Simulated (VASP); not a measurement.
# RbYBeF6 (P2_1/m) in VASP: further runs, part 2 of 2

VASP 6.6.1. Earlier steps stand in the parts before.

## (3) Electric field gradients, LDA

Input file INCAR:

```
SYSTEM = RbYBeF6
ALGO     = Normal         ! electronic algorithm
EDIFF    = 1E-8           ! SCF threshold, eV
ENCUT    = 520            ! plane-wave cutoff, eV
ISIF     = 2              ! what is computed and relaxed
ISMEAR   = -1             ! smearing method
LASPH    = .True.         ! aspherical terms in the spheres
LCHARG   = .False.        ! write CHGCAR
LEFG     = .True.       
LREAL    = Auto         
LWAVE    = .False.        ! write WAVECAR
NBANDS   = 79             ! bands
NELM     = 100            ! most SCF steps
PREC     = Accurate       ! precision mode
SIGMA    = 0.02           ! smearing width, eV
```

Input file KPOINTS:

```
k-points
0
Gamma
  4 4 3
  0 0 0
```

Input file POSCAR:

```
RbYBeF6
1.0
    6.5651020000      0.0000000000      0.0000000000
    0.0000000000      5.9129750000      0.0000000000
   -2.9148060000      0.0000000000      6.6483490000
Rb Y Be F
2 2 2 12
Direct
    0.0785020000      0.2500000000      0.2122860000
    0.9214980000      0.7500000000      0.7877140000
    0.3914500000      0.2500000000      0.8196350000
    0.6085500000      0.7500000000      0.1803650000
    0.7673070000      0.2500000000      0.5356040000
    0.2326930000      0.7500000000      0.4643960000
    0.7585610000      0.4640120000      0.4048660000
    0.2414390000      0.5359880000      0.5951340000
    0.2414390000      0.9640120000      0.5951340000
    0.7585610000      0.0359880000      0.4048660000
    0.5694550000      0.2500000000      0.6011160000
    0.4305450000      0.7500000000      0.3988840000
    0.6755920000      0.4990120000      0.9689860000
    0.3244080000      0.5009880000      0.0310140000
    0.3244080000      0.9990120000      0.0310140000
    0.6755920000      0.0009880000      0.9689860000
    0.9937100000      0.2500000000      0.7276610000
    0.0062900000      0.7500000000      0.2723390000
```

Potentials or basis: VASP PAW LDA potentials, release 64 (Rb_sv, Y_sv, Be, F).

Command:

```
cat potpaw_LDA.64/Rb_sv/POTCAR potpaw_LDA.64/Y_sv/POTCAR potpaw_LDA.64/Be/POTCAR potpaw_LDA.64/F/POTCAR > POTCAR
mpirun -np 1 vasp_std > vasp.out
```

OUTCAR:

```text
SYSTEM = RbYBeF6
   EDIFF = 1E-8
   ENCUT = 520
   ISIF = 2
   ISMEAR = -1
   LASPH = .True.
   LREAL = Auto
   NELM = 100
   PREC = Accurate

 ion  position               nearest neighbor table
   1  0.079  0.250  0.212-  14 2.87  15 2.87  13 2.92  16 2.92  18 3.05  18 3.05   8 3.06   9 3.06
                             7 3.21  10 3.21  11 3.32  17 3.33   6 3.41   6 3.41  12 3.66  12 3.66
   2  0.921  0.750  0.788-  13 2.87  16 2.87  15 2.92  14 2.92  17 3.05  17 3.05   7 3.06  10 3.06
                             9 3.21   8 3.21  12 3.32  18 3.33   5 3.41   5 3.41  11 3.66  11 3.66
   3  0.391  0.250  0.820-   8 2.28   9 2.28  13 2.28  16 2.28  15 2.30  14 2.30  11 2.32  17 2.42
                             4 3.83   4 3.83   1 4.05   1 4.13   2 4.21   2 4.21   1 4.26   2 4.64
   4  0.609  0.750  0.180-   7 2.28  10 2.28  14 2.28  15 2.28  13 2.30  16 2.30  12 2.32  18 2.42
                             3 3.83   3 3.83   2 4.05   2 4.13   1 4.21   1 4.21   2 4.26   1 4.64
   5  0.767  0.250  0.536-  11 1.55  10 1.57   7 1.57  17 1.58   2 3.41   2 3.41   1 3.68
   6  0.233  0.750  0.464-  12 1.55   9 1.57   8 1.57  18 1.58   1 3.41   1 3.41   2 3.68
   7  0.759  0.464  0.405-   5 1.57   4 2.28   2 3.06   1 3.21
[... 1971 lines left out ...]
----------------------------------------------------------------------
   1     -10.946    -2.153    13.100       0.671
   2     -10.946    -2.153    13.100       0.671
   3      29.294     3.135   -32.428       0.807
   4      29.294     3.135   -32.428       0.807
   5       0.859     0.121    -0.980       0.754
   6       0.859     0.121    -0.980       0.754
[... 10 lines left out ...]
  17     -40.290   -31.100    71.390       0.129
  18     -40.290   -31.100    71.390       0.129
----------------------------------------------------------------------

           NMR quadrupolar parameters

 Cq : quadrupolar parameter    Cq=e*Q*V_zz/h
 eta: asymmetry parameters     (V_yy - V_xx)/ V_zz
 Q  : nuclear electric quadrupole moment in mb (millibarn)
----------------------------------------------------------------------
 ion       Cq(MHz)       eta       Q (mb)
----------------------------------------------------------------------
   1       0.032       0.671       1.000
   2       0.032       0.671       1.000
   3      -0.078       0.807       1.000
   4      -0.078       0.807       1.000
   5      -0.002       0.754       1.000
   6      -0.002       0.754       1.000
[... 10 lines left out ...]
  17       0.173       0.129       1.000
  18       0.173       0.129       1.000
----------------------------------------------------------------------
```

Wall time 15 min (1 thread of Intel Xeon Platinum 8375C at 2.90GHz (Ice Lake), shared host); peak memory 0.44 GiB.

Results:

```
Free energy            : -118.0764 eV
Pressure               : -7.5 GPa
Largest force          : 0.343 eV/Å
Band gap on the k mesh : 7.07 eV, indirect (least direct gap 7.12 eV)
```

Forces on the atoms (eV/Å):
```
Rb  -0.021  0.000 -0.026
Rb   0.021  0.000  0.026
Y    0.033  0.000 -0.026
Y   -0.033  0.000  0.026
Be  -0.039  0.000  0.001
Be   0.039  0.000 -0.001
F   -0.080  0.062 -0.030
F    0.080 -0.062  0.030
F    0.080  0.062  0.030
F   -0.080 -0.062 -0.030
F    0.079  0.000  0.196
F   -0.079  0.000 -0.196
F   -0.321  0.013  0.119
F    0.321 -0.013 -0.119
F    0.321  0.013 -0.119
F   -0.321 -0.013  0.119
F    0.125  0.000 -0.217
F   -0.125  0.000  0.217
```

Levels at points of the mesh, in eV from the valence-band top:
| k point | band 62 | band 63 | band 64 | band 65 | band 66 | band 67 |
| --- | --- | --- | --- | --- | --- | --- |
| (0.00, 0.00, 0.00) | -0.16 | -0.15 | -0.05 | 7.07 | 7.79 | 7.87 |
| (0.50, 0.00, 0.00) | -0.16 | -0.13 | -0.06 | 7.75 | 7.76 | 8.50 |
| (0.00, 0.50, 0.00) | -0.22 | -0.12 | -0.12 | 7.85 | 7.85 | 8.75 |
| (0.50, 0.50, 0.00) | -0.19 | -0.14 | -0.14 | 7.86 | 7.86 | 8.82 |

Electric field gradients, principal values (V/Å²):
```csv
atom,least,middle,greatest (by size)
1 Rb,-2.153,-10.946,13.100
2 Rb,-2.153,-10.946,13.100
3 Y,3.135,29.294,-32.428
4 Y,3.135,29.294,-32.428
5 Be,0.121,0.859,-0.980
6 Be,0.121,0.859,-0.980
7 F,-29.952,-48.565,78.517
8 F,-29.952,-48.565,78.517
9 F,-29.952,-48.565,78.517
10 F,-29.952,-48.565,78.517
11 F,-33.892,-49.001,82.892
12 F,-33.892,-49.001,82.892
13 F,-12.875,-17.496,30.371
14 F,-12.875,-17.496,30.371
15 F,-12.875,-17.496,30.371
16 F,-12.875,-17.496,30.371
17 F,-31.100,-40.290,71.390
18 F,-31.100,-40.290,71.390
```

Caveat: without QUAD_EFG the Cq values of the log hold for a quadrupole moment of 1 mb, not for the nuclei. A k mesh can miss the band edges.
